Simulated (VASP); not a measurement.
# CsP2H3N (P1) in VASP: further runs

The runs below take CsP2H3N through single point, with PBEsol.

Program: VASP 6.6.1. These are calculated values, not measurements. Logs are shortened: lines on timing, memory, paths and dates and some standing lists are left out, and cuts for length are marked.

## Step 1: The crystal as given

The typed cell holds 28 atoms: a = 7.026 Å, b = 13.352 Å, c = 6.741 Å, α = 90.00°, β = 106.19°, γ = 90.00°.

The cell comes from a database or a generator and needn't be the stable form of this composition.

## Step 2: Single point, PBEsol

INCAR reads:

```
SYSTEM = CsP2H3N
ALGO     = Fast           ! electronic algorithm
EDIFF    = 1E-7           ! SCF threshold, eV
ENCUT    = 520            ! plane-wave cutoff, eV
GGA      = PS             ! functional
ISIF     = 2              ! what is computed and relaxed
ISMEAR   = -1             ! smearing method
LASPH    = .TRUE.         ! aspherical terms in the spheres
LCHARG   = .TRUE.         ! write CHGCAR
LELF     = .TRUE.         ! ELF
LREAL    = Auto         
LVHAR    = .TRUE.       
LWAVE    = .FALSE.        ! write WAVECAR
NBANDS   = 74             ! bands
NELM     = 100            ! most SCF steps
PREC     = Accurate       ! precision mode
SIGMA    = 0.05           ! smearing width, eV
```

KPOINTS reads:

```
k-points
0
G
  1 1 2
  0 0 0
```

POSCAR reads:

```
CsP2H3N
1.0
    7.0256220000      0.0000000000      0.0000000000
    0.0000000000     13.3524040000      0.0000000000
   -1.8796080000      0.0000000000      6.4731460000
Cs H P N
4 12 8 4
Direct
    0.7823811083      0.6180909445      0.3284801548
    0.2451140041      0.1110886100      0.1813028781
    0.2129620392      0.3812197414      0.6727949594
    0.7649179015      0.8791675267      0.8018821142
    0.2645035012      0.7492208894      0.0891683889
    0.6937138915      0.3320375866      0.3166466506
    0.6717652418      0.2678843450      1.0308897714
    0.2532602580      0.7266856216      0.6435974100
    0.2942455674      0.8419532543      0.9546980711
    0.7478794977      0.2424132763      0.5011782524
    0.6462953333      0.1569530101      0.1392985729
    0.2912995158      0.7012594886      0.4162890811
    0.4361604780      0.8386429889      0.1739185243
    0.5050008889      0.2929884386      0.3992031077
    0.6448048490      0.1678873707      0.8925026564
    0.4208523916      0.6318038310      0.6339884810
    0.2016564027      0.5314548601      0.1480423893
    0.7966258513      0.0348326788      0.3519308849
    0.7969132388      0.4672866399      0.8649735384
    0.2243697329      1.0042760839      0.6340348263
    1.0251796568      0.9162544812      0.4056296583
    0.0113506273      0.4023095766      0.1470227923
   -0.0276317588      0.1129459534      0.6147397262
    0.9817649606      0.5926723008      0.8909887094
    0.3693624685      0.7936398569      0.0559696939
    0.6355429876      0.2727299144      0.3806031874
    0.5757400113      0.2009675561      0.9945859401
    0.3551373656      0.6981813912      0.5755779338
```

Potentials or basis: VASP PAW PBE potentials, release 64 (Cs_sv, H, P, N).

On the command line:

```
$ cat potpaw_PBE.64/Cs_sv/POTCAR potpaw_PBE.64/H/POTCAR potpaw_PBE.64/P/POTCAR potpaw_PBE.64/N/POTCAR > POTCAR
$ mpirun -np 1 vasp_std > vasp.out
```

OUTCAR:

```text
SYSTEM = CsP2H3N
   EDIFF = 1E-7
   ENCUT = 520
   GGA = PS
   ISIF = 2
   ISMEAR = -1
   LASPH = .TRUE.
   LREAL = Auto
   NELM = 100
   PREC = Accurate

 ion  position               nearest neighbor table
   1  0.782  0.618  0.328-
   2  0.245  0.111  0.181-
   3  0.213  0.381  0.673-
   4  0.765  0.879  0.802-
   5  0.265  0.749  0.089-  25 1.02
   6  0.694  0.332  0.317-  26 1.04
   7  0.672  0.268  0.031-  27 1.11
   8  0.253  0.727  0.644-  28 1.02
   9  0.294  0.842  0.955-  25 0.98
  10  0.748  0.242  0.501-  26 1.04
  11  0.646  0.157  0.139-  27 1.13
  12  0.291  0.701  0.416-  28 1.04
  13  0.436  0.839  0.174-  25 1.00
  14  0.505  0.293  0.399-  26 1.00
  15  0.645  0.168  0.893-  27 1.04
  16  0.421  0.632  0.634-  28 1.03
  17  0.202  0.531  0.148-  24 2.14  22 2.18
  18  0.797  0.035  0.352-  23 2.13  21 2.21
  19  0.797  0.467  0.865-  24 2.10  22 2.24
  20  0.224  0.004  0.634-  21 2.12  23 2.26
  21  0.025  0.916  0.406-  20 2.12  18 2.21
  22  0.011  0.402  0.147-  17 2.18  19 2.24
  23  0.972  0.113  0.615-  18 2.13  20 2.26
  24  0.982  0.593  0.891-  19 2.10  17 2.14
  25  0.369  0.794  0.056-   9 0.98  13 1.00   5 1.02
  26  0.636  0.273  0.381-  14 1.00   6 1.04  10 1.04
  27  0.576  0.201  0.995-  15 1.04   7 1.11  11 1.13
  28  0.355  0.698  0.576-   8 1.02  16 1.03  12 1.04

  LATTYP: Found a simple monoclinic cell.
 ALAT       =     6.7405152155
 B/A-ratio  =     1.9809174185
 C/A-ratio  =     1.0422974766
 COS(beta)  =    -0.2788522746

  Lattice vectors:

 A1 = (  -1.8796080000,   0.0000000000,   6.4731460000)
 A2 = (   0.0000000000, -13.3524040000,   0.0000000000)
 A3 = (   7.0256220000,   0.0000000000,   0.0000000000)

Analysis of symmetry for initial positions (statically):
=====================================================================
 Subroutine PRICEL returns:
 Original cell was already a primitive cell.

 Routine SETGRP: Setting up the symmetry group for a
 simple monoclinic supercell.

 Subroutine GETGRP returns: Found  1 space group operations
 (whereof  1 operations were pure point group operations)
 out of a pool of  4 trial point group operations.

The static configuration has the point symmetry C_1 .

Analysis of symmetry for dynamics (positions and initial velocities):
=====================================================================
 Subroutine PRICEL returns:
 Original cell was already a primitive cell.

 Routine SETGRP: Setting up the symmetry group for a
 simple monoclinic supercell.

 Subroutine GETGRP returns: Found  1 space group operations
 (whereof  1 operations were pure point group operations)
 out of a pool of  4 trial point group operations.

The dynamic configuration has the point symmetry C_1 .

 Subroutine INISYM returns: Found  1 space group operations
 (whereof  1 operations are pure point group operations),
 and found     1 'primitive' translations

----------------------------------------------------------------------------------------

                                     Primitive cell

  volume of cell :     607.2390

  direct lattice vectors                    reciprocal lattice vectors
     7.025622000  0.000000000  0.000000000     0.142336152  0.000000000  0.041330162
     0.000000000 13.352404000  0.000000000     0.000000000  0.074892881  0.000000000
    -1.879608000  0.000000000  6.473146000     0.000000000  0.000000000  0.154484388

  length of vectors
     7.025622000 13.352404000  6.740515216     0.148215257  0.074892881  0.154484388

  position of ions in fractional coordinates (direct lattice)
     0.782381108  0.618090944  0.328480155
     0.245114004  0.111088610  0.181302878
     0.212962039  0.381219741  0.672794959
     0.764917901  0.879167527  0.801882114
     0.264503501  0.749220889  0.089168389
     0.693713892  0.332037587  0.316646651
[... 20 lines left out ...]
     0.575740011  0.200967556  0.994585940
     0.355137366  0.698181391  0.575577934

  ion indices of the primitive-cell ions
   primitive index   ion index
                 1           1
                 2           2
                 3           3
                 4           4
                 5           5
                 6           6
[... 20 lines left out ...]
                27          27
                28          28

----------------------------------------------------------------------------------------

 KPOINTS: k-points

Automatic generation of k-mesh.
 Grid dimensions read from file:
 generate k-points for:    1    1    2

 Generating k-lattice:

  Cartesian coordinates                     Fractional coordinates (reciprocal lattice)
     0.142336152  0.000000000  0.041330162     1.000000000  0.000000000 -0.000000000
     0.000000000  0.074892881  0.000000000     0.000000000  1.000000000  0.000000000
     0.000000000  0.000000000  0.077242194     0.000000000  0.000000000  0.500000000

  Length of vectors
     0.148215257  0.074892881  0.077242194

  Shift w.r.t. Gamma in fractional coordinates (k-lattice)
     0.000000000  0.000000000  0.000000000

 Subroutine IBZKPT returns following result:
 ===========================================

 Found      2 irreducible k-points:

 Following reciprocal coordinates:
            Coordinates               Weight
  0.000000  0.000000  0.000000      1.000000
  0.000000  0.000000  0.500000      1.000000
   k-points           NKPTS =      2   k-points in BZ     NKDIM =      2   number of bands    NBANDS=     74
   number of dos      NEDOS =    301   number of ions     NIONS =     28
   total plane-waves  NPLWV = 270000
   dimension x,y,z NGX =    54 NGY =  100 NGZ =   50
   dimension x,y,z NGXF=   108 NGYF=  200 NGZF=  100
   ions per type =               4  12   8   4
   NGX,Y,Z   is equivalent  to a cutoff of  12.78, 12.45, 12.33 a.u.
   NGXF,Y,Z  is equivalent  to a cutoff of  25.56, 24.90, 24.66 a.u.
 SYSTEM =  CsP2H3N
   PREC   = accura    normal or accurate (medium, high low for compatibility)
   ISTART =      0    job   : 0-new  1-cont  2-samecut
   ICHARG =      2    charge: 1-file 2-atom 10-const
   ISPIN  =      1    spin polarized calculation?
   LNONCOLLINEAR =      F non collinear calculations
   LSORBIT =      F    spin-orbit coupling
   LASPH  =      T    aspherical Exc in radial PAW
   ENCUT  =  520.0 eV  38.22 Ry    6.18 a.u.  13.06 24.83 12.53*2*pi/ulx,y,z
   NELM   =    100;   NELMIN=  2; NELMDL= -5     # of ELM steps
   EDIFF  = 0.1E-06   stopping-criterion for ELM
   LREAL  =      T    real-space projection
   EDIFFG = 0.1E-05   stopping-criterion for IOM
   NSW    =      0    number of steps for IOM
   IBRION =     -1    ionic relax: 0-MD 1-quasi-New 2-CG
   NFREE  =      0    steps in history (QN), initial steepest desc. (CG)
   ISIF   =      2    stress and relaxation
   ISYM   =      2    0-nonsym 1-usesym 2-fastsym
   POTIM  = 0.5000    time-step for ionic-motion
   TEBEG  =    0.0;   TEEND  =   0.0 temperature during run
   PSTRESS=    0.0 pullay stress
   NELECT =     108.0000    total number of electrons
   NUPDOWN=      -1.0000    fix difference up-down
   EMIN   =  10.00;   EMAX   =-10.00  energy-range for DOS
   EFERMI =   0.00;   METHOD = LEGACY
   ISMEAR =    -1;   SIGMA  =   0.05  broadening in eV -4-tet -1-fermi 0-gaus
   EFERMI_NEDOS =   21; number of points for ismear=-14 and -15
   IALGO  =     68    algorithm
   IMIX   =      4    mixing-type and parameters
     AMIX     =   0.40;   BMIX     =  1.00
     AMIX_MAG =   1.60;   BMIX_MAG =  1.00
  volume/ion in A,a.u.               =      21.69       146.35
  Fermi-wavevector in a.u.,A,eV,Ry     =   0.920653  1.739783 11.532337  0.847603
  Thomas-Fermi vector in A             =   2.045983
   LORBIT       =      0    0 simple, 1 ext, 2 COOP (PROOUT), +10 PAW based schemes
   GGA     = PS    functional components
   LHFCALC =     F    Hartree Fock is set to
   AEXX    =    0.0000 exact exchange contribution
   IVDW    =     0    specifies the selected vdW correction
   LEPSILON=     F    determine dielectric tensor
   LRPA    =     F    only Hartree local field effects (RPA)
 non-spin polarized calculation
 RMM-DIIS sequential band-by-band and
  energy-cutoff  :      520.00
  volume of cell :      607.24
 maximum number of plane-waves:     16345
 NGX is ok and might be reduce to    54
   NGX = 27   NGY = 49   NGZ = 25

 number of electron     108.0000003 magnetization

 Free energy of the ion-electron system (eV)
  ---------------------------------------------------
  ext. energy  EPLUGINS =         0.00000000
  ---------------------------------------------------
  free energy    TOTEN  =      -132.36773777 eV

  energy without entropy =     -132.36773775  energy(sigma->0) =     -132.36773776

 E-fermi :   1.5100     XC(G=0):  -7.4861

 val. band max:        0.5802032846   @ k =   0.0000   0.0000   0.0000
 cond. band min:       2.4321509911   @ k =   0.0000   0.0000   0.0000
 fundamental gap:      1.8519477065
 Fermi energy:         1.5100054166

 k-point     1 :       0.0000    0.0000    0.0000
  band No.  band energies     occupation
      1     -20.9010      2.00000
      2     -20.8836      2.00000
      3     -20.7844      2.00000
      4     -20.4164      2.00000
      5     -16.7068      2.00000
      6     -16.0634      2.00000
[... 58 lines left out ...]
     65       4.9267      0.00000
     66       5.1293      0.00000

 k-point     2 :       0.0000    0.0000    0.5000
  band No.  band energies     occupation
      1     -20.8986      2.00000
      2     -20.8851      2.00000
      3     -20.7839      2.00000
      4     -20.4160      2.00000
      5     -16.7016      2.00000
      6     -16.0559      2.00000
[... 58 lines left out ...]
     65       4.7952      0.00000
     66       4.8505      0.00000
 [bands above 66 left out]

------------------------ aborting loop because EDIFF is reached ----------------------------------------

  FORCE on cell =-STRESS in cart. coord.  units (eV):
  Direction    XX          YY          ZZ          XY          YZ          ZX
  --------------------------------------------------------------------------------------
  -------------------------------------------------------------------------------------
  Total      -10.3973716     -4.3236810      0.8449196      2.0306119      3.6629046     -2.0295801
  in kB      -27.4330756    -11.4078705      2.2292888      5.3576934      9.6644367     -5.3549710
  external PRESSURE =     -12.2038857 kB  Pullay stress =       0.0000000 kB

 VOLUME and BASIS-vectors are now :
 -----------------------------------------------------------------------------
  energy-cutoff  :      520.00
  volume of cell :      607.24
      direct lattice vectors                 reciprocal lattice vectors
     7.025622000  0.000000000  0.000000000     0.142336152  0.000000000  0.041330162
     0.000000000 13.352404000  0.000000000     0.000000000  0.074892881  0.000000000
    -1.879608000  0.000000000  6.473146000     0.000000000  0.000000000  0.154484388

 POSITION                                       TOTAL-FORCE (eV/Angst)
 -----------------------------------------------------------------------------------
      4.87930      8.25300      2.12630        -0.100462      0.042762     -0.057358
      1.38130      1.48330      1.17360         0.017974      0.276404     -0.411828
      0.23160      5.09020      4.35510         0.020723     -0.105996      0.328562
      3.86680     11.73900      5.19070        -0.145906      0.041107      0.039060
      1.69070     10.00390      0.57720        -0.153004     -0.200666      0.451471
      4.27860      4.43350      2.04970        -0.265507     -0.448067      0.274267
[... 20 lines left out ...]
      2.17550      2.68340      6.43810         2.650564      0.487127      1.397868
      1.41320      9.32240      3.72580         0.236027      0.995073     -0.739807
 -----------------------------------------------------------------------------------
    total drift:                               -0.000782     -0.003032     -0.001617

  FREE ENERGIE OF THE ION-ELECTRON SYSTEM (eV)
  ---------------------------------------------------
  free  energy   TOTEN  =      -132.3677377722 eV

  energy  without entropy=     -132.3677377529  energy(sigma->0) =     -132.36773776
```

It took 92 s on 1 thread of Intel Xeon 6975P-C (Granite Rapids), shared host; peak memory 0.62 GiB.

Results:

```yaml
Free_energy: -132.3677 eV
Pressure: -1.2 GPa
Largest_force: 3.036 eV/Å
Band_gap_on_the_k_mesh: 1.85 eV, direct
```

Forces in eV/Å, atoms in the order of the input:
```
Cs  -0.100  0.043 -0.057
Cs   0.018  0.276 -0.412
Cs   0.021 -0.106  0.329
Cs  -0.146  0.041  0.039
H   -0.153 -0.201  0.451
H   -0.266 -0.448  0.274
H   -1.456 -1.592 -0.410
H    0.272 -0.392  0.310
H   -0.622  1.429 -1.988
H   -0.846  0.510 -0.060
H   -0.582  1.326 -2.022
H    0.252 -0.640  0.890
H    0.014  0.224  1.220
H   -0.746  0.264  0.782
H   -0.481 -0.116 -0.163
H   -0.561  0.160 -0.254
P   -0.008 -0.179  0.037
P    0.300 -1.319  0.314
P   -0.323 -0.842  0.791
P   -1.009  0.557  0.923
P   -0.690  0.165 -0.885
P   -0.214  0.401 -0.994
P    1.371 -0.347  0.254
P    0.530  0.628 -0.130
N    0.915 -1.397  0.373
N    1.626  0.071 -0.271
N    2.651  0.487  1.398
N    0.236  0.995 -0.740
```

Caveat: the k mesh is coarse (spacing up to 0.93 Å⁻¹), so the values aren't converged; the PAW data sets were made with another functional, which shifts forces and pressure a little; spin-orbit coupling is left out, which moves the levels of the heavy elements; an odd mesh through Γ misses points on the zone boundary, where band edges often lie. A hybrid or GW would open this gap; PBEsol tends to underestimate it.

## Step 3: Single point, PBEsol

INCAR reads:

```
  ALGO = Fast
  EDIFF = 1E-6
  ENCUT = 520
  GGA = PS
  ISIF = 2
  ISMEAR = -1
  LASPH = T
  LCHARG = T
  LELF = T
  LREAL = Auto
  LVHAR = T
  LWAVE = F
  NBANDS = 74
  NELM = 100
  PREC = Accurate
  SIGMA = 0.05
```

KPOINTS reads:

```
k-points
0
Gamma
  1 1 2
```

POSCAR reads:

```
CsP2H3N
1.0
    7.0256220000      0.0000000000      0.0000000000
    0.0000000000     13.3524040000      0.0000000000
   -1.8796080000      0.0000000000      6.4731460000
Cs H P N
4 12 8 4
Direct
    0.7858665697      0.6175217586      0.3403909011
    0.2510322790      0.1068421836      0.1777806340
    0.2068754089      0.3929779237      0.6693036122
    0.7613019736      0.8815041846      0.7989005655
    0.2363395930      0.7371556463      0.0536987734
    0.6992653105      0.3584448164      0.3446855671
    0.5855281260      0.2841510787      0.9731280586
    0.3043110019      0.7369684141      0.6603898630
    0.3074775721      0.8633726181      0.9814393187
    0.7202609171      0.2442107054      0.4624799132
    0.6836979331      0.1881009592      0.0105358353
    0.2051401384      0.7080897193      0.3932400103
    0.4897187101      0.7844505004      0.1504986911
    0.6367076534      0.3361641844      0.5544599179
    0.4920732208      0.1955752687      0.8216715643
    0.3624134032      0.6266437115      0.5629256624
    0.1741531138      0.5371092726      0.1523370553
    0.7906976855      0.0194721490      0.3602575934
    0.8003291543      0.4540380893      0.8824766196
    0.2217639381      1.0025310798      0.6731348250
    1.0377102780      0.9233093906      0.4053824833
    0.0032715999      0.4127796013      0.1715703616
   -0.0365623472      0.1135001607      0.6009906157
    0.9873765720      0.5890849318      0.8780738145
    0.3368771890      0.7917076206      0.0341410498
    0.6319870000      0.3047466209      0.4148214794
    0.5387278499      0.2072735367      0.9802034436
    0.3291861438      0.6976122053      0.5307156675
```

Potentials or basis: VASP PAW PBE potentials, release 64 (Cs_sv, H, P, N).

On the command line:

```
$ cat potpaw_PBE.64/Cs_sv/POTCAR potpaw_PBE.64/H/POTCAR potpaw_PBE.64/P/POTCAR potpaw_PBE.64/N/POTCAR > POTCAR
$ mpirun -np 1 vasp_std > vasp.out
```

It took 87 s on 1 thread of Intel Xeon 6975P-C (Granite Rapids), shared host; peak memory 0.64 GiB.

Results (log left out):

```yaml
Free_energy: -131.6139 eV
Pressure: -1.1 GPa
Largest_force: 4.103 eV/Å
Band_gap_on_the_k_mesh: 1.89 eV, indirect (least direct gap 1.91 eV)
```

Forces in eV/Å, atoms in the order of the input:
```
Cs  -0.275  0.097 -0.071
Cs   0.023  0.304  0.033
Cs   0.088 -0.269  0.341
Cs  -0.015  0.020  0.089
H    0.571  1.305 -0.072
H   -0.021 -0.781  0.080
H   -1.322 -0.618  0.347
H    0.480 -0.999 -1.239
H   -0.603 -0.178  0.088
H    0.824 -0.440 -0.306
H    0.677 -1.439  0.481
H    1.378 -0.417  2.029
H   -3.149  0.476 -2.227
H   -0.156  0.403  0.319
H   -0.156 -0.528  0.036
H   -0.079 -1.557  0.233
P    1.552  0.257  1.127
P    0.187  0.248 -0.172
P   -0.150  0.875 -0.146
P   -1.054  0.721 -0.729
P   -0.018 -0.965  0.147
P   -0.318 -0.912 -0.430
P    0.774 -0.521  0.818
P   -1.237 -0.305 -1.008
N    3.236 -1.511  2.019
N   -0.732  0.828 -0.031
N    0.945  2.624 -1.197
N   -1.450  3.282 -0.560
```

Stress tensor (GPa, compression positive):
```
-2.46 -0.94 -0.37
-0.94 -0.12  0.07
-0.37  0.07 -0.66
```

Levels at points of the mesh, in eV from the valence-band top:
| k point | band 52 | band 53 | band 54 | band 55 | band 56 | band 57 |
| --- | --- | --- | --- | --- | --- | --- |
| (0.00, 0.00, 0.00) | -0.28 | -0.25 | -0.02 | 1.89 | 2.11 | 2.32 |
| (0.00, 0.00, 0.50) | -0.39 | -0.38 | 0.00 | 2.07 | 2.38 | 2.46 |

Caveat: the k mesh is coarse (spacing up to 0.93 Å⁻¹), so the values aren't converged; the PAW data sets were made with another functional, which shifts forces and pressure a little; spin-orbit coupling is left out, which moves the levels of the heavy elements; an odd mesh through Γ misses points on the zone boundary, where band edges often lie. A hybrid or GW would open this gap; PBEsol tends to underestimate it.

(Part 1 of 2 ends here.)
